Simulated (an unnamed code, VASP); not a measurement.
# MoSe2: VASP beside the unnamed code, part 2 of 3

One calculation is typed for both programs; each brings its own data sets. How far apart do they land? The cell is taken from a series of runs on this material, whose earlier steps may have relaxed, scaled, displaced or heated it; both programs get it as it stands.

VASP 6.6.1 and the unnamed code.

So far: The starting structure; the unnamed code: zone-centre phonons, LDA.

## (3) VASP: zone-centre phonons, LDA

Level of this step: LDA, no spin polarisation; plane waves and PAW (Mo_sv, Se) (VASP).

The same cell, functional (in two slightly different forms) and mesh now go to VASP, with its own data sets.

Lines of VASP's logs that name or quote its potential files are left out.

Contents of INCAR:

```
SYSTEM = MoSe2
PREC = Accurate
ENCUT = 500
EDIFF = 1E-08
NELM = 120
ISMEAR = 0
SIGMA = 0.01
LREAL = .FALSE.
ALGO = Normal
GGA = PW92
NBANDS = 32
LASPH = .TRUE.
LORBIT = 11
LWAVE = .FALSE.
LCHARG = .FALSE.
ISIF = 2
IBRION = 8
LEPSILON = .TRUE.
GGA_COMPAT = .FALSE.
EFERMI = MIDGAP
KPAR = 2
```

Contents of POSCAR:

```
MoSe2
1.0
    3.2481580251      0.0000000000      0.0000000000
   -1.6240790126      2.8129873652      0.0000000000
    0.0000000000      0.0000000000     12.7421843142
Mo Se
2 4
Direct
    0.3333333334      0.6666666668      0.2500000000
    0.6666666668      0.3333333334      0.7500000000
    0.3333333334      0.6666666668      0.6199373667
    0.6666666668      0.3333333334      0.1199373667
    0.3333333334      0.6666666668      0.8800626333
    0.6666666668      0.3333333334      0.3800626333
```

Contents of KPOINTS:

```
Automatic mesh
0
Gamma
12 12 3
0 0 0
```

PAW data sets: Mo_sv and Se (LDA family, release 64).

Launch:

```bash
mpirun -np 2 vasp_std
```

Log:

```text
[banner, memory and clock lines left out]
running    2 mpi-ranks, on    1 nodes
 distrk:  each k-point on    1 cores,    2 groups
 distr:  one band on    1 cores,    1 groups

 POSCAR found type information on POSCAR MoSe
 POSCAR found :  2 types and       6 ions
|                                                                             |
|               ----> ADVICE to this user running VASP <----                  |
|                                                                             |
|     You enforced a specific xc type in the INCAR file but a different       |
|     [... a line on the potential file left out ...]
|     I HOPE YOU KNOW WHAT YOU ARE DOING!                                     |
|                                                                             |

 LDA part: xc-table for (Slater(with rela. corr.)+PW92), standard interpolation
 POSCAR, INCAR and KPOINTS ok, starting setup
 FFT: planning ... GRIDC
 FFT: planning ... GRID_SOFT
 FFT: planning ... GRID
 WAVECAR not read
 entering main loop
       N       E                     dE             d eps       ncg     rms          rms(c)
DAV:   1     0.454938297359E+03    0.45494E+03   -0.28279E+04  2744   0.148E+03
DAV:   2    -0.198180922607E+02   -0.47476E+03   -0.46317E+03  2928   0.389E+02
DAV:   3    -0.467167898008E+02   -0.26899E+02   -0.26593E+02  3112   0.781E+01
DAV:   4    -0.472391003212E+02   -0.52231E+00   -0.52035E+00  2920   0.107E+01
DAV:   5    -0.472487942795E+02   -0.96940E-02   -0.96911E-02  3048   0.135E+00    0.275E+01
DAV:   6    -0.459116520986E+02    0.13371E+01   -0.12307E+01  2792   0.204E+01    0.747E+00
DAV:   7    -0.455890172525E+02    0.32263E+00   -0.75372E+00  2712   0.141E+01    0.721E+00
DAV:   8    -0.452552263101E+02    0.33379E+00   -0.12188E+00  2920   0.632E+00    0.173E+00
DAV:   9    -0.452574836196E+02   -0.22573E-02   -0.11433E-01  3144   0.159E+00    0.833E-01
DAV:  10    -0.452527395609E+02    0.47441E-02   -0.23493E-02  3016   0.952E-01    0.981E-02
DAV:  11    -0.452528095173E+02   -0.69956E-04   -0.92764E-04  3088   0.164E-01    0.401E-02
DAV:  12    -0.452528018597E+02    0.76576E-05   -0.52616E-05  2968   0.386E-02    0.234E-02
DAV:  13    -0.452528001955E+02    0.16642E-05   -0.39409E-05  3152   0.342E-02    0.147E-02
DAV:  14    -0.452527994953E+02    0.70022E-06   -0.48363E-06  3096   0.136E-02    0.105E-03
DAV:  15    -0.452527995427E+02   -0.47443E-07   -0.23764E-07  2936   0.206E-03    0.164E-03
DAV:  16    -0.452527995248E+02    0.17887E-07   -0.91416E-08  2840   0.177E-03    0.188E-04
DAV:  17    -0.452527995254E+02   -0.56116E-09   -0.28031E-09  1864   0.336E-04
   1 F= -.45252800E+02 E0= -.45252800E+02  d E =0.000000E+00
 Linear response reoptimize wavefunctions to high precision
DAV:   1    -0.452527995254E+02   -0.20918E-10   -0.15558E-10  1824   0.811E-05
 Linear response G [H, r] |phi>, progress :
  Direction:   1
       N       E                     dE             d eps       ncg     rms
RMM:   1    -0.283529439263E+03   -0.28353E+03   -0.20049E+02  4308   0.293E+02
RMM:   2    -0.258712173138E+03    0.24817E+02   -0.13154E+02  3760   0.492E+01
RMM:   3    -0.260313495694E+03   -0.16013E+01   -0.11536E+01  4429   0.121E+01
RMM:   4    -0.260481873544E+03   -0.16838E+00   -0.12312E+00  4674   0.297E+00
RMM:   5    -0.260491984785E+03   -0.10111E-01   -0.99258E-02  4834   0.915E-01
RMM:   6    -0.260493478918E+03   -0.14941E-02   -0.12365E-02  4968   0.310E-01
RMM:   7    -0.260493592621E+03   -0.11370E-03   -0.23479E-03  5058   0.646E-02
RMM:   8    -0.260493616098E+03   -0.23476E-04    0.30307E-03  5024   0.212E-02
RMM:   9    -0.260493621488E+03   -0.53904E-05   -0.12398E-03  5100   0.890E-03
RMM:  10    -0.260493621007E+03    0.48112E-06   -0.57840E-04  4922   0.460E-03
RMM:  11    -0.260493621642E+03   -0.63466E-06   -0.31701E-04  4911   0.308E-03
RMM:  12    -0.260493621088E+03    0.55346E-06   -0.72656E-05  4742   0.253E-03
RMM:  13    -0.260493621036E+03    0.52287E-07   -0.92434E-05  4504   0.230E-03
RMM:  14    -0.260493620698E+03    0.33801E-06   -0.27762E-06  4187   0.220E-03
RMM:  15    -0.260493620650E+03    0.47883E-07   -0.69454E-06  4056   0.217E-03
RMM:  16    -0.260493620531E+03    0.11872E-06    0.68602E-06  4009   0.215E-03
 Linear response G [H, r] |phi>, progress :
  Direction:   2
       N       E                     dE             d eps       ncg     rms
RMM:   1    -0.290745751373E+03   -0.29075E+03   -0.32903E+02  4377   0.294E+02
RMM:   2    -0.272593267018E+03    0.18152E+02   -0.13319E+02  3879   0.487E+01
RMM:   3    -0.274464963201E+03   -0.18717E+01   -0.11116E+01  4412   0.119E+01
RMM:   4    -0.274679834672E+03   -0.21487E+00   -0.11373E+00  4737   0.295E+00
RMM:   5    -0.274689638009E+03   -0.98033E-02   -0.96346E-02  4841   0.912E-01
RMM:   6    -0.274691075118E+03   -0.14371E-02   -0.12481E-02  4973   0.309E-01
[...]
RMM:   6    -0.262077831617E+01   -0.19016E-02   -0.22209E-02  3882   0.452E-01    0.126E-01
RMM:   7    -0.262578004183E+01   -0.50017E-02   -0.31949E-03  4277   0.133E-01    0.342E-02
RMM:   8    -0.262411714597E+01    0.16629E-02   -0.24391E-04  4143   0.405E-02    0.104E-02
RMM:   9    -0.262399383909E+01    0.12331E-03   -0.33520E-05  4226   0.119E-02    0.657E-03
RMM:  10    -0.262396425797E+01    0.29581E-04   -0.18427E-05  4092   0.629E-03    0.212E-03
[...]
RMM:  11    -0.678179572626E+00   -0.58353E-06   -0.14613E-05 20778   0.544E-04    0.556E-05
RMM:  12    -0.678181177185E+00   -0.16046E-05   -0.88341E-06 18419   0.446E-04    0.325E-05
RMM:  13    -0.678180513191E+00    0.66399E-06   -0.50970E-06 18153   0.241E-04    0.694E-06
RMM:  14    -0.678180380729E+00    0.13246E-06   -0.35455E-06 20878   0.146E-04    0.103E-05
[...]
RMM:  27    -0.678180576224E+00   -0.17628E-07   -0.35009E-07 20779   0.409E-05    0.172E-06
RMM:  28    -0.678180577613E+00   -0.13892E-08   -0.27660E-07 19168   0.403E-05    0.102E-06
RMM:  29    -0.678180583152E+00   -0.55389E-08   -0.23352E-07 18479   0.402E-05    0.425E-07
RMM:  30    -0.678180589239E+00   -0.60877E-08   -0.26730E-07 14475   0.398E-05    0.157E-07
RMM:  31    -0.678180571595E+00    0.17644E-07   -0.10480E-07 12899   0.396E-05    0.332E-07
RMM:  32    -0.678180586149E+00   -0.14554E-07   -0.23580E-07 12904   0.397E-05    0.148E-07
RMM:  33    -0.678180568151E+00    0.17997E-07   -0.42885E-08 13392   0.397E-05    0.167E-07
RMM:  34    -0.678180582798E+00   -0.14647E-07   -0.19677E-07 12634   0.397E-05    0.857E-08
 first order change of Fermi-energy  -0.98139E-04
 force on displaced ion       1 direction 1 : -18.548   0.000   0.000
 Born effective charge ion    1 direction 1 :  -1.888   0.000   0.000
 Linear response progress:
  Degree of freedom:   2/  4
       N       E                     dE             d eps       ncg     rms          rms(c)
RMM:   1    -0.102050782206E+01   -0.10205E+01    0.44004E-01  3601   0.224E+01
RMM:   2    -0.841096207113E+00    0.17941E+00   -0.30875E-01  4558   0.296E+00    0.158E-01
RMM:   3    -0.846403422846E+00   -0.53072E-02   -0.23411E-02  5524   0.703E-01    0.821E-02
RMM:   4    -0.845685436735E+00    0.71799E-03   -0.71197E-04  6131   0.134E-01    0.397E-02
RMM:   5    -0.845448068894E+00    0.23737E-03   -0.12209E-04  6587   0.365E-02    0.192E-02
RMM:   6    -0.845377527204E+00    0.70542E-04   -0.11947E-05  6452   0.136E-02    0.260E-03
RMM:   7    -0.845398777119E+00   -0.21250E-04   -0.40175E-06  6447   0.486E-03    0.131E-03
RMM:   8    -0.845412513969E+00   -0.13737E-04   -0.57382E-06  6330   0.267E-03    0.492E-04
RMM:   9    -0.845409919049E+00    0.25949E-05   -0.29990E-06  6193   0.110E-03    0.209E-04
RMM:  10    -0.845409231705E+00    0.68734E-06   -0.19223E-06  6669   0.551E-04    0.986E-05
RMM:  11    -0.845409450481E+00   -0.21878E-06   -0.10743E-06  6757   0.288E-04    0.571E-05
RMM:  12    -0.845409825331E+00   -0.37485E-06   -0.66919E-07  6632   0.212E-04    0.216E-05
RMM:  13    -0.845409867172E+00   -0.41841E-07   -0.34811E-07  7112   0.128E-04    0.906E-06
RMM:  14    -0.845409898789E+00   -0.31617E-07   -0.15972E-07  7290   0.943E-05    0.398E-06
RMM:  15    -0.845409930010E+00   -0.31221E-07   -0.94585E-08  7170   0.770E-05    0.200E-06
RMM:  16    -0.845409947890E+00   -0.17879E-07   -0.75236E-08  7161   0.672E-05    0.185E-06
RMM:  17    -0.845409954599E+00   -0.67091E-08   -0.11475E-08  6447   0.614E-05    0.163E-06
 first order change of Fermi-energy  -0.13503E-04
 force on displaced ion       1 direction 3 :  -0.000   0.000 -28.041
 Born effective charge ion    1 direction 3 :  -0.000  -0.000  -1.176
 Linear response progress:
  Degree of freedom:   3/  4
       N       E                     dE             d eps       ncg     rms          rms(c)
RMM:   1    -0.771058962404E-01   -0.77106E-01   -0.19114E-02 32825   0.113E+00
RMM:   2    -0.699978404473E-01    0.71081E-02   -0.76607E-03 22037   0.330E-01    0.899E-02
RMM:   3    -0.701453488547E-01   -0.14751E-03   -0.88511E-04 25397   0.735E-02    0.536E-02
RMM:   4    -0.703197240995E-01   -0.17438E-03   -0.10131E-04 24526   0.416E-02    0.616E-03
RMM:   5    -0.703035793300E-01    0.16145E-04   -0.14398E-05 25738   0.958E-03    0.380E-03
RMM:   6    -0.702889562787E-01    0.14623E-04   -0.11411E-06 25030   0.442E-03    0.529E-04
RMM:   7    -0.702903025176E-01   -0.13462E-05   -0.33950E-07 25883   0.108E-03    0.275E-04
RMM:   8    -0.702910581569E-01   -0.75564E-06   -0.10882E-07 26162   0.305E-04    0.163E-04
RMM:   9    -0.702917534130E-01   -0.69526E-06    0.24368E-09 25800   0.174E-04    0.476E-05
RMM:  10    -0.702918766741E-01   -0.12326E-06    0.94690E-08 28100   0.707E-05    0.201E-05
RMM:  11    -0.702919217985E-01   -0.45124E-07    0.42098E-08 27951   0.428E-05    0.608E-06
RMM:  12    -0.702919413777E-01   -0.19579E-07    0.51490E-08 27599   0.337E-05    0.173E-06
RMM:  13    -0.702919425829E-01   -0.12052E-08    0.36547E-08 24929   0.302E-05    0.936E-07
 first order change of Fermi-energy   0.90123E-05
 force on displaced ion       3 direction 1 :  -8.877  -0.000  -0.000
 Born effective charge ion    3 direction 1 :   0.944  -0.000  -0.000
 Linear response progress:
  Degree of freedom:   4/  4
       N       E                     dE             d eps       ncg     rms          rms(c)
RMM:   1    -0.135708164452E+00   -0.13571E+00   -0.16623E-02  8044   0.128E+00
RMM:   2    -0.122834850073E+00    0.12873E-01   -0.84201E-03  5011   0.358E-01    0.262E-01
RMM:   3    -0.122787143946E+00    0.47706E-04   -0.14978E-03  5335   0.117E-01    0.197E-01
RMM:   4    -0.122831359254E+00   -0.44215E-04   -0.37560E-04  5032   0.698E-02    0.389E-02
RMM:   5    -0.122826067981E+00    0.52913E-05   -0.96686E-05  4818   0.465E-02    0.118E-02
RMM:   6    -0.122826277205E+00   -0.20922E-06   -0.15715E-05  5551   0.126E-02    0.552E-03
RMM:   7    -0.122824460018E+00    0.18172E-05   -0.75617E-06  5488   0.631E-03    0.225E-03
RMM:   8    -0.122825473196E+00   -0.10132E-05   -0.20364E-06  5283   0.295E-03    0.831E-04
RMM:   9    -0.122825992808E+00   -0.51961E-06   -0.30931E-08  5708   0.103E-03    0.361E-04
RMM:  10    -0.122826315677E+00   -0.32287E-06   -0.88152E-08  5695   0.437E-04    0.170E-04
RMM:  11    -0.122826676534E+00   -0.36086E-06    0.54703E-08  5428   0.235E-04    0.392E-05
RMM:  12    -0.122826696692E+00   -0.20158E-07    0.14125E-07  5896   0.887E-05    0.159E-05
RMM:  13    -0.122826683999E+00    0.12694E-07    0.57226E-08  6398   0.436E-05    0.449E-06
RMM:  14    -0.122826682571E+00    0.14277E-08    0.11380E-07  6088   0.301E-05    0.240E-06
RMM:  15    -0.122826682135E+00    0.43617E-09    0.89381E-08  5808   0.270E-05    0.704E-07
 first order change of Fermi-energy   0.60975E+00
 force on displaced ion       3 direction 3 :  -0.000  -0.000 -15.883
 Born effective charge ion    3 direction 3 :   0.000  -0.000   0.588
 Born effective charges drift removed
 Linear response finished
```

(Continued in part 3 of 3.)

[Lines on the potential files, build, host, timing and source positions are cut from VASP's logs without a mark.]

[Logs are printed without paths, hosts, clocks, repeated set-up lines and the standing remarks that a program may print on its own settings, such as how far it seeks lower states.]

[Hosts, paths, dates, database ids (printed as entryN), source tags and the programs' standing remarks are cut or masked in the printed files.]

[VASP runs that did not converge can be left out without a line of their own.]
